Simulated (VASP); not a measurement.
# Ti7VO16 (a cell with a defect) in VASP: electric field gradients with PBE+U

Aim: the electric field gradients of Ti7VO16 (a cell with a defect) with PBE+U.

Program: VASP 6.6.1. These are calculated values, not measurements. Logs are shortened: lines on timing, memory, paths and dates and some standing lists are left out, and cuts for length are marked.

## Step 1: The cell of the first run

The cell holds a defect, 24 atoms: a = 5.915 Å, b = 7.136 Å, c = 7.136 Å, α = 99.89°, β = 65.52°, γ = 114.48°.

## Step 2: Electric field gradients, PBE+U, collinear spin, ferromagnetic start

Contents of INCAR:

```
SYSTEM = Ti7VO16
  PREC = Accurate
  ENCUT = 520
  EDIFF = 1E-8
  ISMEAR = -1
  SIGMA = 0.01
  LREAL = Auto
  LASPH = .TRUE.
  NELM = 150
  ALGO = Normal
  ISIF = 2
  LWAVE = .FALSE.
  LCHARG = .FALSE.
  ISPIN = 2
  MAGMOM = 0.82 0 0 0 0 0 0 0 0 0 0 0 0 0 0 0 0 0 0 0 0 0 0 0
  LORBIT = 11
  NUPDOWN = 1.0
  LMAXMIX = 4
  LDAU = .TRUE.
  LDAUTYPE = 2
  LDAUL = 2 -1 -1
  LDAUU = 2 0 0
  LDAUJ = 0 0 0
  LDAUPRINT = 1
  GGA = PE
  LEFG = .TRUE.
  NBANDS = 118
  KPAR = 4
```

Contents of KPOINTS:

```
regular mesh
0
G
  3 3 3
  0 0 0
```

Contents of POSCAR:

```
Ti7VO16
1.0
    0.0000000000      0.0000000000      5.9148000000
   -4.5922000000     -4.5922000000     -2.9574000000
    4.5922000000     -4.5922000000      2.9574000000
V Ti O
1 7 16
Direct
    0.0000000000      0.0000000000      0.5000000000
    0.5000000000      0.0000000000      0.5000000000
    0.0000000000      0.5000000000      0.0000000000
    0.5000000000      0.5000000000      0.0000000000
    0.0000000000      0.5000000000      0.5000000000
    0.5000000000      0.5000000000      0.5000000000
    0.0000000000      0.0000000000      0.0000000000
    0.5000000000      0.0000000000      0.0000000000
    0.8510713827      0.0000000000      0.7978572346
    0.3464269989      0.0000000000      0.8071460022
    0.8481169835      0.4999851929      0.3037512260
    0.3481317905      0.5000148071      0.3037512260
    0.6512727335      0.8044015343      0.5000000000
    0.1531288008      0.8044015343      0.5000000000
    0.6518493543      0.3036987086      0.0000000000
    0.1518493543      0.3036987086      0.0000000000
    0.1489286173      0.0000000000      0.2021427654
    0.6535730011      0.0000000000      0.1928539978
    0.1518830165      0.5000148071      0.6962487740
    0.6518682095      0.4999851929      0.6962487740
    0.8468711992      0.1955984657      0.5000000000
    0.3487272665      0.1955984657      0.5000000000
    0.8481506457      0.6963012914      0.0000000000
    0.3481506457      0.6963012914      0.0000000000
```

Potentials or basis: VASP PAW PBE potentials, release 64 (V_sv, Ti_sv, O).

On the command line:

```console
$ cat potpaw_PBE.64/V_sv/POTCAR potpaw_PBE.64/Ti_sv/POTCAR potpaw_PBE.64/O/POTCAR > POTCAR
$ mpirun -np 4 vasp_std > vasp.out
```

OUTCAR:

```text
SYSTEM = Ti7VO16
   PREC = Accurate
   ENCUT = 520
   EDIFF = 1E-8
   ISMEAR = -1
   LREAL = Auto
   LASPH = .TRUE.
   NELM = 150
   ISIF = 2
   ISPIN = 2
   LORBIT = 11
   NUPDOWN = 1.0
   GGA = PE

 ion  position               nearest neighbor table
   1  0.000  0.000  0.500-   9 1.93  17 1.93  14 1.95  21 1.95  13 1.95  22 1.95
   2  0.500  0.000  0.500-  13 1.95  14 1.95  21 1.95  22 1.95  10 1.99  18 1.99
   3  0.000  0.500  0.000-  16 1.95  23 1.95  15 1.95  24 1.95  11 1.97  19 1.97
   4  0.500  0.500  0.000-  15 1.95  24 1.95  23 1.95  16 1.95  12 1.97  20 1.97
   5  0.000  0.500  0.500-  11 1.95  12 1.95  19 1.95  20 1.95  14 1.98  21 1.98
   6  0.500  0.500  0.500-  11 1.95  12 1.95  19 1.95  20 1.95  13 1.98  22 1.98
   7  0.000  0.000  0.000-  10 1.94  18 1.94  16 1.97  23 1.97   9 1.98  17 1.98
   8  0.500  0.000  0.000-  10 1.94  18 1.94  15 1.97  24 1.97   9 1.98  17 1.98
   9  0.851  0.000  0.798-   1 1.93   7 1.98   8 1.98
  10  0.346  0.000  0.807-   7 1.94   8 1.94   2 1.99
  11  0.848  0.500  0.304-   5 1.95   6 1.95   3 1.97
  12  0.348  0.500  0.304-   5 1.95   6 1.95   4 1.97
  13  0.651  0.804  0.500-   2 1.95   1 1.95   6 1.98
  14  0.153  0.804  0.500-   2 1.95   1 1.95   5 1.98
[... 8 lines left out ...]
  23  0.848  0.696  0.000-   3 1.95   4 1.95   7 1.97
  24  0.348  0.696  0.000-   4 1.95   3 1.95   8 1.97

  LATTYP: Found a body centered tetragonal cell.
 ALAT       =     9.1844000000
 C/A-ratio  =     0.6440050520

  Lattice vectors:

 A1 = (  -4.5922000000,  -4.5922000000,  -2.9574000000)
 A2 = (   4.5922000000,   4.5922000000,  -2.9574000000)
 A3 = (   4.5922000000,  -4.5922000000,   2.9574000000)

Analysis of symmetry for initial positions (statically):
=====================================================================
 Subroutine PRICEL returns:
 Original cell was already a primitive cell.

 Routine SETGRP: Setting up the symmetry group for a
 body centered tetragonal supercell.

 Subroutine GETGRP returns: Found  8 space group operations
 (whereof  4 operations were pure point group operations)
 out of a pool of 16 trial point group operations.

The static configuration has the point symmetry C_2h.
 The point group associated with its full space group is D_2h.

Analysis of symmetry for dynamics (positions and initial velocities):
=====================================================================
 Subroutine PRICEL returns:
 Original cell was already a primitive cell.

 Routine SETGRP: Setting up the symmetry group for a
 body centered tetragonal supercell.

 Subroutine GETGRP returns: Found  8 space group operations
 (whereof  4 operations were pure point group operations)
 out of a pool of 16 trial point group operations.

The dynamic configuration has the point symmetry C_2h.
 The point group associated with its full space group is D_2h.

Analysis of structural, dynamic, and magnetic symmetry:
=====================================================================
 Subroutine PRICEL returns:
 Original cell was already a primitive cell.

 Routine SETGRP: Setting up the symmetry group for a
 body centered tetragonal supercell.

 Subroutine GETGRP returns: Found  8 space group operations
 (whereof  4 operations were pure point group operations)
 out of a pool of 16 trial point group operations.

The overall configuration has the point symmetry C_2h.
 The point group associated with its full space group is D_2h.

 Subroutine INISYM returns: Found  8 space group operations
 (whereof  4 operations are pure point group operations),
 and found     1 'primitive' translations

----------------------------------------------------------------------------------------

                                     Primitive cell

  volume of cell :     249.4662

  direct lattice vectors                    reciprocal lattice vectors
     0.000000000  0.000000000  5.914800000    -0.108880275  0.000000000  0.169067424
    -4.592200000 -4.592200000 -2.957400000    -0.108880275 -0.108880275  0.000000000
     4.592200000 -4.592200000  2.957400000     0.108880275 -0.108880275  0.000000000

  length of vectors
     5.914800000  7.136022452  7.136022452     0.201093780  0.153979962  0.153979962
[... 190 lines left out ...]

  energy without entropy =     -211.87160798  energy(sigma->0) =     -211.87160798

 E-fermi :   5.1631     XC(G=0): -11.4256

 val. band max:        5.4409792833   @ k =  -0.3333  -0.3333   0.3333
 cond. band min:       6.2620055219   @ k =   0.0000   0.0000   0.0000
 fundamental gap:      0.8210262385
 Fermi energy:         5.7011055807

 spin component 1

 k-point     1 :       0.0000    0.0000    0.0000
  band No.  band energies     occupation
      1     -60.2828      1.00000
      2     -52.2086      1.00000
      3     -52.1684      1.00000
      4     -52.1307      1.00000
      5     -52.0906      1.00000
      6     -52.0412      1.00000
[... 877 lines left out ...]
    107       7.7552      0.00000
    108       7.7820      0.00000
 Fermi energy:         5.1630836562

 spin component 2

 k-point     1 :       0.0000    0.0000    0.0000
  band No.  band energies     occupation
      1     -59.2782      1.00000
      2     -52.2069      1.00000
      3     -52.1667      1.00000
      4     -52.1304      1.00000
      5     -52.0903      1.00000
      6     -52.0273      1.00000
[... 877 lines left out ...]
    107       7.7865      0.00000
    108       7.8353      0.00000
 [bands above 108 left out]

------------------------ aborting loop because EDIFF is reached ----------------------------------------

  FORCE on cell =-STRESS in cart. coord.  units (eV):
  Direction    XX          YY          ZZ          XY          YZ          ZX
  --------------------------------------------------------------------------------------
  -------------------------------------------------------------------------------------
  Total        7.2151994      7.2151994      7.7069556      0.8123781      0.0000000      0.0000000
  in kB       46.3390657     46.3390657     49.4973323      5.2174362      0.0000000      0.0000000
  external PRESSURE =      47.3918212 kB  Pullay stress =       0.0000000 kB

 VOLUME and BASIS-vectors are now :
 -----------------------------------------------------------------------------
  energy-cutoff  :      520.00
  volume of cell :      249.47
      direct lattice vectors                 reciprocal lattice vectors
     0.000000000  0.000000000  5.914800000    -0.108880275  0.000000000  0.169067424
    -4.592200000 -4.592200000 -2.957400000    -0.108880275 -0.108880275  0.000000000
     4.592200000 -4.592200000  2.957400000     0.108880275 -0.108880275  0.000000000

 POSITION                                       TOTAL-FORCE (eV/Angst)
 -----------------------------------------------------------------------------------
      2.29610     -2.29610      1.47870         0.000000      0.000000      0.000000
      2.29610     -2.29610      4.43610         0.000000      0.000000      0.000000
     -2.29610     -2.29610     -1.47870         0.000000      0.000000      0.000000
     -2.29610     -2.29610      1.47870         0.000000      0.000000     -0.000000
      0.00000     -4.59220      0.00000         0.000000      0.000000      0.000000
      0.00000     -4.59220      2.95740         0.000000      0.000000     -0.000000
[... 16 lines left out ...]
     -3.19755     -3.19755      2.95740        -0.031702     -0.031702     -0.000000
     -3.19755     -3.19755      0.00000        -0.031702     -0.031702     -0.000000
 -----------------------------------------------------------------------------------
    total drift:                                0.000000     -0.000000     -0.000000

  FREE ENERGIE OF THE ION-ELECTRON SYSTEM (eV)
  ---------------------------------------------------
  free  energy   TOTEN  =      -211.8716079803 eV

  energy  without entropy=     -211.8716079803  energy(sigma->0) =     -211.87160798

 Electric field gradients (V/A^2)
---------------------------------------------------------------------
 ion       V_xx      V_yy      V_zz      V_xy      V_xz      V_yz
---------------------------------------------------------------------
   1      21.316    21.318   -42.634   -64.528     0.001     0.000
   2      16.290    16.292   -32.582   -12.014    -0.001    -0.000
   3       8.091     8.864   -16.955     1.380    -0.002     0.000
   4       8.865     8.091   -16.955     1.380    -0.002     0.000
   5       8.039     8.039   -16.077    -3.099    -0.786    -0.784
   6       8.038     8.038   -16.077    -3.101     0.783     0.784
[... 16 lines left out ...]
  23      -0.067    -0.066     0.133    23.259     1.197    -1.195
  24      -0.067    -0.066     0.133    23.259    -1.192     1.194
---------------------------------------------------------------------

 Electric field gradients after diagonalization (V/A^2)
 (convention: |V_zz| > |V_xx| > |V_yy|)
----------------------------------------------------------------------
 ion       V_xx      V_yy      V_zz     asymmetry (V_yy - V_xx)/ V_zz
----------------------------------------------------------------------
   1     -43.211   -42.634    85.845       0.007
   2      28.305     4.278   -32.582       0.737
   3       9.911     7.044   -16.955       0.169
   4       9.911     7.044   -16.955       0.169
   5      11.137     4.999   -16.136       0.380
   6      11.139     4.996   -16.135       0.381
[... 16 lines left out ...]
  23      23.193     0.255   -23.447       0.978
  24      23.193     0.254   -23.447       0.978
----------------------------------------------------------------------

           NMR quadrupolar parameters

 Cq : quadrupolar parameter    Cq=e*Q*V_zz/h
 eta: asymmetry parameters     (V_yy - V_xx)/ V_zz
 Q  : nuclear electric quadrupole moment in mb (millibarn)
----------------------------------------------------------------------
 ion       Cq(MHz)       eta       Q (mb)
----------------------------------------------------------------------
   1       0.208       0.007       1.000
   2      -0.079       0.737       1.000
   3      -0.041       0.169       1.000
   4      -0.041       0.169       1.000
   5      -0.039       0.380       1.000
   6      -0.039       0.381       1.000
[... 16 lines left out ...]
  23      -0.057       0.978       1.000
  24      -0.057       0.978       1.000
----------------------------------------------------------------------

 total charge

# of ion       s       p       d       tot
------------------------------------------
    1        2.275   6.321   2.787  11.383
    2        2.225   6.301   1.709  10.235
    3        2.222   6.300   1.716  10.239
    4        2.222   6.300   1.716  10.239
    5        2.223   6.301   1.714  10.238
    6        2.223   6.301   1.714  10.238
[... 16 lines left out ...]
   23        1.573   3.502   0.000   5.075
   24        1.573   3.502   0.000   5.075
--------------------------------------------------
tot         42.985 106.407  14.781 164.173

 magnetization (x)

# of ion       s       p       d       tot
------------------------------------------
    1        0.009   0.009   0.962   0.980
    2        0.003   0.002   0.011   0.015
    3       -0.000  -0.000   0.000   0.000
    4       -0.000  -0.000   0.000   0.000
    5        0.001   0.002   0.013   0.015
    6        0.001   0.002   0.013   0.015
[... 16 lines left out ...]
   23       -0.000  -0.001   0.000  -0.001
   24       -0.000  -0.001   0.000  -0.001
--------------------------------------------------
tot          0.011  -0.044   1.001   0.969
```

Run time: 9.9 min. Hardware: 4 MPI ranks of Intel Xeon Platinum 8259CL at 2.50GHz (Skylake/Cascade Lake), shared host; peak memory 0.69 GiB.

Results:

```yaml
Free_energy: -211.8716 eV
Pressure: 4.7 GPa
Largest_force: 0.067 eV/Å
Net_moment: 1.00 μB per cell
Site_moments: V +0.98; Ti +0.01, +0.00 (each value once); O -0.02, -0.00 (each value once) μB
Largest_electric_field_gradient_by_atom: V +85.8; Ti -32.6, -17.0, -16.1, -22.6 (each value once); O +32.9, +25.9, +22.6, -23.4 (each value once) V/Å²
Valence_electrons_inside_the_program's_atomic_spheres: V 11.38; Ti 10.23, 10.24 (each value once); O 5.06, 5.08, 5.07 (each value once)
```

Forces in eV/Å, atoms in the order of the input:
```
V    0.000  0.000  0.000
Ti   0.000  0.000  0.000
Ti   0.000  0.000  0.000
Ti   0.000  0.000  0.000
Ti   0.000  0.000  0.000
Ti   0.000  0.000  0.000
Ti   0.000  0.000  0.000
Ti   0.000  0.000  0.000
O    0.031 -0.031  0.000
O   -0.023  0.023  0.000
O   -0.026  0.029  0.000
O   -0.029  0.026  0.000
O    0.047  0.047 -0.003
O    0.047  0.047  0.003
O    0.032  0.032  0.000
O    0.032  0.032  0.000
O   -0.031  0.031  0.000
O    0.023 -0.023  0.000
O    0.026 -0.029  0.000
O    0.029 -0.026  0.000
O   -0.047 -0.047 -0.003
O   -0.047 -0.047  0.003
O   -0.032 -0.032  0.000
O   -0.032 -0.032  0.000
```

Electric field gradients, principal values (V/Å²):
| atom | least | middle | greatest (by size) |
| --- | --- | --- | --- |
| 1 V | -42.634 | -43.211 | 85.845 |
| 2 Ti | 4.278 | 28.305 | -32.582 |
| 3 Ti | 7.044 | 9.911 | -16.955 |
| 4 Ti | 7.044 | 9.911 | -16.955 |
| 5 Ti | 4.999 | 11.137 | -16.136 |
| 6 Ti | 4.996 | 11.139 | -16.135 |
| 7 Ti | 4.624 | 17.947 | -22.571 |
| 8 Ti | 4.625 | 17.948 | -22.573 |
| 9 O | -4.069 | -28.803 | 32.872 |
| 10 O | -1.787 | -24.081 | 25.867 |
| 11 O | -0.582 | -22.063 | 22.645 |
| 12 O | -0.582 | -22.063 | 22.645 |
| 13 O | -10.316 | -15.563 | 25.879 |
| 14 O | -10.319 | -15.563 | 25.882 |
| 15 O | 0.254 | 23.193 | -23.447 |
| 16 O | 0.255 | 23.193 | -23.447 |
| 17 O | -4.069 | -28.803 | 32.872 |
| 18 O | -1.787 | -24.081 | 25.867 |
| 19 O | -0.582 | -22.063 | 22.645 |
| 20 O | -0.582 | -22.063 | 22.645 |
| 21 O | -10.319 | -15.563 | 25.882 |
| 22 O | -10.316 | -15.563 | 25.879 |
| 23 O | 0.255 | 23.193 | -23.447 |
| 24 O | 0.254 | 23.193 | -23.447 |

Eigenvalues of the final occupation matrices:
| site | spin | trace | eigenvalues |
| --- | --- | --- | --- |
| site 1 d | 1 | 1.89 | 0.16 0.17 0.31 0.33 0.92 |
| site 1 d | 2 | 0.93 | 0.08 0.13 0.13 0.29 0.30 |

Caveat: the k points lie up to 0.42 Å⁻¹ apart; without QUAD_EFG the Cq values of the log hold for a quadrupole moment of 1 mb, not for the nuclei; the total moment is fixed, so each spin has its own Fermi level and the state may be an excited one. The state reached can hang on the start; a lower one may exist.
